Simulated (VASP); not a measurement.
# KF: band edges, masses and strain, part 2 of 3

Aim: the gap of KF, the masses at its band edges and their response to strain. The start is a cell from a database of measured crystal structures.

VASP 6.6.1, plane waves and PAW; the level of theory is named at each step.

So far, least gap on mesh and path (eV): step 3 (bands on a dense mesh, PBE) 6.17; step 5 (bands with spin-orbit coupling, PBE, spin-orbit coupling) 6.14.

### Step 8. Bands on the mesh of the strain series

The unstrained gap is taken on the mesh of the strained cells, so that mesh errors cancel.

Contents of INCAR:

```
SYSTEM = KF
PREC = Accurate
ENCUT = 520
EDIFF = 1E-06
NELM = 100
ISMEAR = 0
SIGMA = 0.02
LREAL = .FALSE.
ALGO = Normal
GGA = PE
NBANDS = 20
LORBIT = 11
LWAVE = .FALSE.
LCHARG = .FALSE.
KPAR = 4
ISIF = 2
```

Contents of POSCAR:

```
KF
1.0
    0.0000000000      2.6718500000      2.6718500000
    2.6718500000      0.0000000000      2.6718500000
    2.6718500000      2.6718500000      0.0000000000
K F
1 1
Direct
    0.0000000000      0.0000000000      0.0000000000
    0.5000000000      0.5000000000      0.5000000000
```

Contents of KPOINTS:

```
Automatic mesh
0
Gamma
10 10 10
0 0 0
```

Contents of KPOINTS_OPT:

```
Line mode
16
Line-mode
Reciprocal
  0.00000000   0.00000000   0.00000000 GAMMA
  0.50000000   0.00000000   0.50000000 X

  0.50000000   0.00000000   0.50000000 X
  0.50000000   0.25000000   0.75000000 W

  0.50000000   0.25000000   0.75000000 W
  0.37500000   0.37500000   0.75000000 K

  0.37500000   0.37500000   0.75000000 K
  0.00000000   0.00000000   0.00000000 GAMMA

  0.00000000   0.00000000   0.00000000 GAMMA
  0.50000000   0.50000000   0.50000000 L

  0.50000000   0.50000000   0.50000000 L
  0.62500000   0.25000000   0.62500000 U

  0.62500000   0.25000000   0.62500000 U
  0.50000000   0.25000000   0.75000000 W

  0.50000000   0.25000000   0.75000000 W
  0.50000000   0.50000000   0.50000000 L

  0.50000000   0.50000000   0.50000000 L
  0.37500000   0.37500000   0.75000000 K

  0.62500000   0.25000000   0.62500000 U
  0.50000000   0.00000000   0.50000000 X
```

The projector-augmented-wave data sets are K_sv and F (PBE family, release 64).

The run is started by

```console
$ mpirun -np 4 vasp_std
```

It took 28 s on 4 MPI ranks of AMD EPYC 7R43, shared host; peak memory 0.67 GiB; 1.8 min of CPU time.

This step gave:

```yaml
scf_cycles: 13
bands: 20
irreducible_k_points: 47
free_energy_toten: -8.290 eV
fermi_energy: -2.615 eV
pressure: 1.405 GPa
least_gap_on_mesh_and_path: 6.165 eV
least_direct_gap_on_mesh_and_path: 6.165 eV
```

The electronic bands at the labelled points (eV, zero at the valence-band top; v1 is the highest filled band, c1 the lowest empty one):

| point | v3 | v2 | v1 | c1 | c2 | c3 | c4 |
| --- | --- | --- | --- | --- | --- | --- | --- |
| Γ | 0.00 | 0.00 | 0.00 | 6.17 | 10.68 | 10.68 | 10.68 |
| 0.47 of the way | -0.48 | -0.05 | -0.05 | 7.78 | 9.29 | 11.98 | 11.98 |
| X | -0.21 | -0.06 | -0.06 | 8.20 | 10.30 | 11.81 | 13.61 |
| 0.47 of the way | -0.22 | -0.21 | -0.09 | 8.58 | 10.67 | 11.13 | 13.59 |
| W | -0.40 | -0.17 | -0.17 | 9.73 | 9.73 | 11.20 | 13.41 |
| 0.53 of the way | -0.37 | -0.19 | -0.17 | 9.14 | 10.42 | 11.12 | 13.52 |
| K | -0.34 | -0.20 | -0.20 | 8.95 | 10.73 | 11.07 | 13.60 |
| 0.47 of the way | -0.57 | -0.29 | -0.09 | 8.42 | 9.81 | 11.75 | 11.77 |
| Γ | 0.00 | 0.00 | 0.00 | 6.17 | 10.68 | 10.68 | 10.68 |
| 0.47 of the way | -0.40 | -0.16 | -0.16 | 7.51 | 10.12 | 11.33 | 11.33 |
| L | -0.79 | -0.35 | -0.35 | 9.07 | 10.61 | 12.07 | 12.07 |
| 0.47 of the way | -0.63 | -0.30 | -0.28 | 9.28 | 10.25 | 11.82 | 12.47 |
| U | -0.34 | -0.20 | -0.20 | 8.95 | 10.73 | 11.07 | 13.60 |
| 0.53 of the way | -0.38 | -0.19 | -0.17 | 9.20 | 10.34 | 11.13 | 13.50 |
| W | -0.40 | -0.17 | -0.17 | 9.73 | 9.73 | 11.20 | 13.41 |
| 0.53 of the way | -0.59 | -0.29 | -0.27 | 9.36 | 10.14 | 11.72 | 12.63 |
| L | -0.79 | -0.35 | -0.35 | 9.07 | 10.61 | 12.07 | 12.07 |
| 0.53 of the way | -0.59 | -0.29 | -0.27 | 9.31 | 10.21 | 11.74 | 12.58 |
| K | -0.34 | -0.20 | -0.20 | 8.95 | 10.73 | 11.07 | 13.60 |
| jump to U | -0.34 | -0.20 | -0.20 | 8.95 | 10.73 | 11.07 | 13.60 |
| 0.53 of the way | -0.21 | -0.13 | -0.09 | 8.39 | 10.50 | 11.46 | 13.62 |
| X | -0.21 | -0.06 | -0.06 | 8.20 | 10.30 | 11.81 | 13.61 |

Of the projections kept (K, F), the largest for each band there; the rest of the weight can lie on other orbitals:

| point | v3 | v2 | v1 | c1 | c2 | c3 | c4 |
| --- | --- | --- | --- | --- | --- | --- | --- |
| Γ | F 0.99 | F 0.99 | F 0.99 | K 0.70 | K 1.00 | K 1.00 | K 1.00 |
| X | F 0.93 | F 0.97 | F 0.97 | K 1.00 | K 0.88 | K 0.53 | K 1.00 |
| W | F 0.98 | F 0.94 | F 0.94 | K 0.85 | K 0.85 | K 0.91 | K 0.84 |
| K | F 0.96 | F 0.93 | F 0.97 | K 0.89 | K 0.76 | K 0.88 | K 0.93 |
| Γ | F 0.99 | F 0.99 | F 0.99 | K 0.70 | K 1.00 | K 1.00 | K 1.00 |
| L | F 0.97 | F 0.98 | F 0.98 | K 0.62 | K 0.85 | K 0.90 | K 0.90 |

The path shows a direct gap of 6.17 eV (valence top at Γ, conduction bottom at Γ).

### Step 9. Strained cell, atoms relaxed, strain hydrostatic -0.5 %

Strain can move atoms inside the cell where symmetry leaves them free, so a relaxation comes before the gap is read.

Edit INCAR of step 8 so:

```diff
@@ -10,3 +10,3 @@
 GGA = PE
-NBANDS = 20
+NBANDS = 14
 LORBIT = 11
@@ -15,2 +15,5 @@
 KPAR = 4
+IBRION = 2
+NSW = 30
 ISIF = 2
+EDIFFG = -0.003
```

Contents of POSCAR:

```
KF
1.0
    0.0000000000      2.6584907500      2.6584907500
    2.6584907500      0.0000000000      2.6584907500
    2.6584907500      2.6584907500      0.0000000000
K F
1 1
Direct
    0.0000000000      0.0000000000      0.0000000000
    0.5000000000      0.5000000000      0.5000000000
```

KPOINTS is that of step 8.

The run is started by

```console
$ mpirun -np 4 vasp_std
```

The job ended after 8 s (4 MPI ranks; peak memory 0.54 GiB; 29 s of CPU time).

The forces vanish from the start, and no atom moves.

This step gave:

```yaml
bands: 14
free_energy_toten: -8.283 eV
fermi_energy: -2.669 eV
pressure: 1.965 GPa
gap_on_the_k_mesh: 6.244 eV
least_direct_gap_on_the_k_mesh: 6.244 eV
```

### Step 10. Bands of the strained cell, strain hydrostatic -0.5 %

The gap is read at the strained, relaxed geometry.

Edit INCAR of step 9 so:

```diff
@@ -10,3 +10,3 @@
 GGA = PE
-NBANDS = 14
+NBANDS = 20
 LORBIT = 11
@@ -15,5 +15,2 @@
 KPAR = 4
-IBRION = 2
-NSW = 30
 ISIF = 2
-EDIFFG = -0.003
```

POSCAR is that of step 9.

KPOINTS is that of step 9.

KPOINTS_OPT is that of step 8.

The run is started by

```console
$ mpirun -np 4 vasp_std
```

Elapsed: 27 s, on 4 MPI ranks; peak memory 0.66 GiB.

Numbers from this step:

```yaml
bands: 20
fermi_energy: -2.639 eV
pressure: 1.969 GPa
least_gap_on_mesh_and_path: 6.245 eV
least_direct_gap_on_mesh_and_path: 6.245 eV
```

Electronic bands along the path, in eV, zero at the valence-band top; v1 is the highest filled band, c1 the lowest empty one:

| point | v3 | v2 | v1 | c1 | c2 | c3 | c4 |
| --- | --- | --- | --- | --- | --- | --- | --- |
| Γ | 0.00 | 0.00 | 0.00 | 6.24 | 10.72 | 10.72 | 10.72 |
| 0.47 of the way | -0.49 | -0.04 | -0.04 | 7.88 | 9.31 | 12.04 | 12.04 |
| X | -0.21 | -0.05 | -0.05 | 8.21 | 10.39 | 11.93 | 13.69 |
| 0.47 of the way | -0.22 | -0.20 | -0.09 | 8.60 | 10.75 | 11.22 | 13.68 |
| W | -0.42 | -0.16 | -0.16 | 9.78 | 9.78 | 11.28 | 13.52 |
| 0.53 of the way | -0.38 | -0.18 | -0.17 | 9.18 | 10.49 | 11.21 | 13.62 |
| K | -0.34 | -0.20 | -0.19 | 8.98 | 10.81 | 11.16 | 13.69 |
| 0.53 of the way | -0.52 | -0.27 | -0.08 | 8.11 | 9.90 | 11.58 | 11.76 |
| Γ | 0.00 | 0.00 | 0.00 | 6.24 | 10.72 | 10.72 | 10.72 |
| 0.53 of the way | -0.49 | -0.20 | -0.20 | 7.94 | 10.12 | 11.54 | 11.54 |
| L | -0.81 | -0.36 | -0.36 | 9.13 | 10.72 | 12.14 | 12.14 |
| 0.53 of the way | -0.60 | -0.30 | -0.27 | 9.37 | 10.29 | 11.83 | 12.66 |
| U | -0.34 | -0.20 | -0.19 | 8.98 | 10.81 | 11.16 | 13.69 |
| 0.47 of the way | -0.38 | -0.18 | -0.17 | 9.18 | 10.49 | 11.21 | 13.62 |
| W | -0.42 | -0.16 | -0.16 | 9.78 | 9.78 | 11.28 | 13.52 |
| 0.47 of the way | -0.56 | -0.28 | -0.25 | 9.49 | 10.12 | 11.71 | 12.89 |
| L | -0.81 | -0.36 | -0.36 | 9.13 | 10.72 | 12.14 | 12.14 |
| 0.47 of the way | -0.64 | -0.31 | -0.29 | 9.34 | 10.34 | 11.91 | 12.54 |
| K | -0.34 | -0.20 | -0.19 | 8.98 | 10.81 | 11.16 | 13.69 |
| jump to U | -0.34 | -0.20 | -0.19 | 8.98 | 10.81 | 11.16 | 13.69 |
| 0.53 of the way | -0.20 | -0.13 | -0.09 | 8.41 | 10.59 | 11.56 | 13.70 |
| X | -0.21 | -0.05 | -0.05 | 8.21 | 10.39 | 11.93 | 13.69 |

Of the projections kept (K, F), the largest for each band there; the rest of the weight can lie on other orbitals:

| point | v3 | v2 | v1 | c1 | c2 | c3 | c4 |
| --- | --- | --- | --- | --- | --- | --- | --- |
| Γ | F 0.99 | F 0.99 | F 0.99 | K 0.70 | K 1.00 | K 1.00 | K 1.00 |
| X | F 0.92 | F 0.96 | F 0.96 | K 1.00 | K 0.88 | K 0.54 | K 1.00 |
| W | F 0.98 | F 0.94 | F 0.94 | K 0.86 | K 0.86 | K 0.91 | K 0.84 |
| K | F 0.96 | F 0.97 | F 0.93 | K 0.89 | K 0.77 | K 0.88 | K 0.93 |
| Γ | F 0.99 | F 0.99 | F 0.99 | K 0.70 | K 1.00 | K 1.00 | K 1.00 |
| L | F 0.97 | F 0.98 | F 0.98 | K 0.62 | K 0.85 | K 0.90 | K 0.90 |

On this path the gap is direct, 6.25 eV, with the valence top at Γ and the conduction bottom at Γ.

### Step 11. Strained cell, atoms relaxed, strain hydrostatic 0.5 %

Edit INCAR of step 10 so:

```diff
@@ -10,3 +10,3 @@
 GGA = PE
-NBANDS = 20
+NBANDS = 14
 LORBIT = 11
@@ -15,2 +15,5 @@
 KPAR = 4
+IBRION = 2
+NSW = 30
 ISIF = 2
+EDIFFG = -0.003
```

Contents of POSCAR:

```
KF
1.0
    0.0000000000      2.6852092500      2.6852092500
    2.6852092500      0.0000000000      2.6852092500
    2.6852092500      2.6852092500      0.0000000000
K F
1 1
Direct
    0.0000000000      0.0000000000      0.0000000000
    0.5000000000      0.5000000000      0.5000000000
```

KPOINTS is that of step 10.

The run is started by

```console
$ mpirun -np 4 vasp_std
```

It took 7.8 s on 4 MPI ranks; peak memory 0.57 GiB.

The forces vanish from the start, and no atom moves.

### Step 12. Bands of the strained cell, strain hydrostatic 0.5 %

Edit INCAR of step 11 so:

```diff
@@ -10,3 +10,3 @@
 GGA = PE
-NBANDS = 14
+NBANDS = 20
 LORBIT = 11
@@ -15,5 +15,2 @@
 KPAR = 4
-IBRION = 2
-NSW = 30
 ISIF = 2
-EDIFFG = -0.003
```

POSCAR is that of step 11.

KPOINTS is that of step 11.

KPOINTS_OPT is that of step 10.

The run is started by

```console
$ mpirun -np 4 vasp_std
```

Run time: 28 s. Hardware: 4 MPI ranks; peak memory 0.65 GiB.

The run ends at a pressure of 0.88 GPa.

### Step 13. Strained cell, atoms relaxed, strain along x -0.5 %

Edit INCAR of step 12 so:

```diff
@@ -10,3 +10,3 @@
 GGA = PE
-NBANDS = 20
+NBANDS = 14
 LORBIT = 11
@@ -15,2 +15,5 @@
 KPAR = 4
+IBRION = 2
+NSW = 30
 ISIF = 2
+EDIFFG = -0.003
```

Contents of POSCAR:

```
KF
1.0
    0.0000000000      2.6718500000      2.6718500000
    2.6584907500      0.0000000000      2.6718500000
    2.6584907500      2.6718500000      0.0000000000
K F
1 1
Direct
    0.0000000000      0.0000000000      0.0000000000
    0.5000000000      0.5000000000      0.5000000000
```

KPOINTS is that of step 12.

The run is started by

```console
$ mpirun -np 4 vasp_std
```

The job ended after 14 s (4 MPI ranks; peak memory 0.66 GiB).

The run keeps the 16 symmetry operations of its start, so it cannot find a distortion of lower symmetry.

The forces vanish from the start, and no atom moves.

### Step 14. Bands of the strained cell, strain along x -0.5 %

Edit INCAR of step 13 so:

```diff
@@ -10,3 +10,3 @@
 GGA = PE
-NBANDS = 14
+NBANDS = 20
 LORBIT = 11
@@ -15,5 +15,2 @@
 KPAR = 4
-IBRION = 2
-NSW = 30
 ISIF = 2
-EDIFFG = -0.003
```

POSCAR is that of step 13.

KPOINTS is that of step 13.

Contents of KPOINTS_OPT:

```
Line mode
16
Line-mode
Reciprocal
  0.00000000   0.00000000   0.00000000 GAMMA
  0.50000000   0.00000000   0.50000000 X

  0.50000000   0.00000000   0.50000000 X
  0.75251888   0.25251888   0.50000000 Y

  0.75251888   0.25251888   0.50000000 Y
  0.75251888   0.37625944   0.37625944 S

  0.75251888   0.37625944   0.37625944 S
  0.00000000   0.00000000   0.00000000 GAMMA

  0.00000000   0.00000000   0.00000000 GAMMA
  0.00000000  -0.50000000  -0.50000000 Z

  0.00000000  -0.50000000  -0.50000000 Z
  0.24748112  -0.37625944  -0.37625944 S1

  0.24748112  -0.37625944  -0.37625944 S1
  0.50000000   0.00000000   0.00000000 N

  0.50000000   0.00000000   0.00000000 N
  0.50000000  -0.25000000   0.25000000 P

  0.50000000  -0.25000000   0.25000000 P
  0.24748112  -0.50000000  -0.25251888 Y1

  0.24748112  -0.50000000  -0.25251888 Y1
  0.00000000  -0.50000000  -0.50000000 Z

  0.50000000   0.00000000   0.50000000 X
  0.50000000  -0.25000000   0.25000000 P
```

The run is started by

```console
$ mpirun -np 4 vasp_std
```

Wall time 38 s (4 MPI ranks); peak memory 0.89 GiB; 2.5 min of CPU time.

The run ends at a pressure of 1.59 GPa.

### Step 15. Strained cell, atoms relaxed, strain along x 0.5 %

Edit INCAR of step 14 so:

```diff
@@ -10,3 +10,3 @@
 GGA = PE
-NBANDS = 20
+NBANDS = 14
 LORBIT = 11
@@ -15,2 +15,5 @@
 KPAR = 4
+IBRION = 2
+NSW = 30
 ISIF = 2
+EDIFFG = -0.003
```

Contents of POSCAR:

```
KF
1.0
    0.0000000000      2.6718500000      2.6718500000
    2.6852092500      0.0000000000      2.6718500000
    2.6852092500      2.6718500000      0.0000000000
K F
1 1
Direct
    0.0000000000      0.0000000000      0.0000000000
    0.5000000000      0.5000000000      0.5000000000
```

KPOINTS is that of step 14.

The run is started by

```console
$ mpirun -np 4 vasp_std
```

The job ended after 15 s (4 MPI ranks; peak memory 0.64 GiB; 56 s of CPU time).

The forces vanish from the start, and no atom moves.

### Step 16. Bands of the strained cell, strain along x 0.5 %

Edit INCAR of step 15 so:

```diff
@@ -10,3 +10,3 @@
 GGA = PE
-NBANDS = 14
+NBANDS = 20
 LORBIT = 11
@@ -15,5 +15,2 @@
 KPAR = 4
-IBRION = 2
-NSW = 30
 ISIF = 2
-EDIFFG = -0.003
```

POSCAR is that of step 15.

KPOINTS is that of step 15.

Contents of KPOINTS_OPT:

```
Line mode
16
Line-mode
Reciprocal
  0.00000000   0.00000000   0.00000000 GAMMA
  0.50000000   0.00000000   0.50000000 X

  0.50000000   0.00000000   0.50000000 X
  0.25248137  -0.24751863   0.50000000 Y

  0.25248137  -0.24751863   0.50000000 Y
  0.00000000  -0.37375931   0.37375931 S

  0.00000000  -0.37375931   0.37375931 S
  0.00000000   0.00000000   0.00000000 GAMMA

  0.00000000   0.00000000   0.00000000 GAMMA
  0.00000000   0.50000000   0.50000000 Z

  0.00000000   0.50000000   0.50000000 Z
  0.00000000   0.37375931   0.62624069 S1

  0.00000000   0.37375931   0.62624069 S1
  0.00000000   0.00000000   0.50000000 N

  0.00000000   0.00000000   0.50000000 N
  0.50000000   0.25000000   0.75000000 P

  0.50000000   0.25000000   0.75000000 P
  0.25248137   0.50000000   0.75248137 Y1

  0.25248137   0.50000000   0.75248137 Y1
  0.00000000   0.50000000   0.50000000 Z

  0.50000000   0.00000000   0.50000000 X
  0.50000000   0.25000000   0.75000000 P
```

The run is started by

```console
$ mpirun -np 4 vasp_std
```

Wall time 40 s (4 MPI ranks); peak memory 0.87 GiB.

Within 0.02 Å the cell has space group Fm-3m; at a tight tolerance a small distortion makes it I4/mmm.

The electronic bands at the labelled points (eV, zero at the valence-band top; v1 is the highest filled band, c1 the lowest empty one):

| point | v3 | v2 | v1 | c1 | c2 | c3 | c4 |
| --- | --- | --- | --- | --- | --- | --- | --- |
| Γ | -0.01 | 0.00 | 0.00 | 6.14 | 10.64 | 10.67 | 10.67 |
| 0.47 of the way | -0.48 | -0.05 | -0.05 | 7.75 | 9.28 | 11.95 | 11.96 |
| X | -0.21 | -0.07 | -0.06 | 8.19 | 10.27 | 11.78 | 13.58 |
| 0.53 of the way | -0.25 | -0.20 | -0.11 | 8.66 | 10.72 | 10.97 | 13.56 |
| Y | -0.41 | -0.18 | -0.17 | 9.68 | 9.75 | 11.16 | 13.39 |
| 0.47 of the way | -0.38 | -0.20 | -0.17 | 9.21 | 10.29 | 11.11 | 13.47 |
| S | -0.34 | -0.21 | -0.20 | 8.96 | 10.67 | 11.05 | 13.58 |
| 0.47 of the way | -0.57 | -0.29 | -0.10 | 8.37 | 9.79 | 11.72 | 11.75 |
| Γ | -0.01 | 0.00 | 0.00 | 6.14 | 10.64 | 10.67 | 10.67 |
| 0.53 of the way | -0.49 | -0.05 | -0.05 | 8.13 | 9.04 | 12.29 | 12.29 |
| Z | -0.23 | -0.06 | -0.06 | 8.21 | 10.27 | 11.74 | 13.58 |
| 0.47 of the way | -0.22 | -0.13 | -0.09 | 8.40 | 10.47 | 11.39 | 13.59 |
| S1 | -0.34 | -0.21 | -0.20 | 8.96 | 10.67 | 11.05 | 13.58 |
| 0.47 of the way | -0.59 | -0.29 | -0.27 | 9.29 | 10.18 | 11.70 | 12.57 |
| N | -0.79 | -0.35 | -0.34 | 9.04 | 10.57 | 12.03 | 12.06 |
| 0.47 of the way | -0.59 | -0.29 | -0.26 | 9.34 | 10.10 | 11.71 | 12.60 |
| P | -0.40 | -0.16 | -0.16 | 9.70 | 9.70 | 11.18 | 13.32 |
| 0.47 of the way | -0.34 | -0.20 | -0.20 | 8.93 | 10.70 | 11.04 | 13.56 |
| Y1 | -0.41 | -0.18 | -0.17 | 9.68 | 9.75 | 11.16 | 13.39 |
| 0.53 of the way | -0.22 | -0.22 | -0.09 | 8.59 | 10.64 | 11.07 | 13.57 |
| Z | -0.23 | -0.06 | -0.06 | 8.21 | 10.27 | 11.74 | 13.58 |
| jump to X | -0.21 | -0.07 | -0.06 | 8.19 | 10.27 | 11.78 | 13.58 |
| 0.47 of the way | -0.22 | -0.21 | -0.09 | 8.56 | 10.64 | 11.10 | 13.54 |
| P | -0.40 | -0.16 | -0.16 | 9.70 | 9.70 | 11.18 | 13.32 |

Of the projections kept (K, F), the largest for each band there; the rest of the weight can lie on other orbitals:

| point | v3 | v2 | v1 | c1 | c2 | c3 | c4 |
| --- | --- | --- | --- | --- | --- | --- | --- |
| Γ | F 0.99 | F 0.99 | F 0.99 | K 0.70 | K 1.00 | K 1.00 | K 1.00 |
| X | F 0.93 | F 0.97 | F 0.96 | K 1.00 | K 0.88 | K 0.53 | K 1.00 |
| Y | F 0.98 | F 0.95 | F 0.94 | K 0.85 | K 0.85 | K 0.91 | K 0.83 |
| S | F 0.97 | F 0.94 | F 0.97 | K 0.89 | K 0.76 | K 0.88 | K 0.93 |
| Γ | F 0.99 | F 0.99 | F 0.99 | K 0.70 | K 1.00 | K 1.00 | K 1.00 |
| Z | F 0.93 | F 0.97 | F 0.97 | K 1.00 | K 0.88 | K 0.53 | K 1.00 |

### Step 17. Deformation of the gap

This step: gap under strain, PBE; plane waves and PAW (VASP 6.6.1).

The slopes are differences of the gaps above.

This step runs nothing: it gathers the runs above.

Linear strain along the axis, or along all three; slopes differ where strain splits an edge or moves it to another point. Gap under strain:

| strain | gap at -0.5 % (eV) | gap unstrained (eV) | gap at +0.5 % (eV) | slope under compression (eV per unit strain) | slope under tension (eV per unit strain) |
| --- | --- | --- | --- | --- | --- |
| hydrostatic | 6.245 | 6.165 | 6.087 | -15.88 | -15.56 |
| along x | 6.186 | 6.165 | 6.136 | -4.2 | -5.74 |

### Step 18. Orbitals for bands with HSE06

This step: PBE; plane waves and PAW (K_sv, F) (VASP 6.6.1).

The hybrid starts from PBE orbitals, which saves many expensive cycles.

Contents of INCAR:

```
SYSTEM = KF
PREC = Accurate
ENCUT = 520
EDIFF = 1E-05
NELM = 100
ISMEAR = 0
SIGMA = 0.02
LREAL = .FALSE.
ALGO = Normal
GGA = PE
NBANDS = 14
LORBIT = 11
LWAVE = .TRUE.
LCHARG = .FALSE.
KPAR = 4
```

Contents of POSCAR:

```
KF
1.0
    0.0000000000      2.6718500000      2.6718500000
    2.6718500000      0.0000000000      2.6718500000
    2.6718500000      2.6718500000      0.0000000000
K F
1 1
Direct
    0.0000000000      0.0000000000      0.0000000000
    0.5000000000      0.5000000000      0.5000000000
```

Contents of KPOINTS:

```
Automatic mesh
0
Gamma
6 6 6
0 0 0
```

The run is started by

```console
$ mpirun -np 4 vasp_std
```

The job ended after 4.4 s (4 MPI ranks; peak memory 0.49 GiB; 15 s of CPU time).

(Part 2 of 3 ends here.)

[Lines on the potential files, build, host, timing and source positions are cut from VASP's logs without a mark.]

[Logs are printed without paths, hosts, clocks, repeated set-up lines and the standing remarks that a program may print on its own settings, such as how far it seeks lower states.]

[Hosts, paths, dates, database ids (printed as entryN), source tags and the programs' standing remarks are cut or masked in the printed files.]

[In band tables of VASP the shares of atoms and orbitals are scaled to a sum of 1 inside the atoms' spheres.]
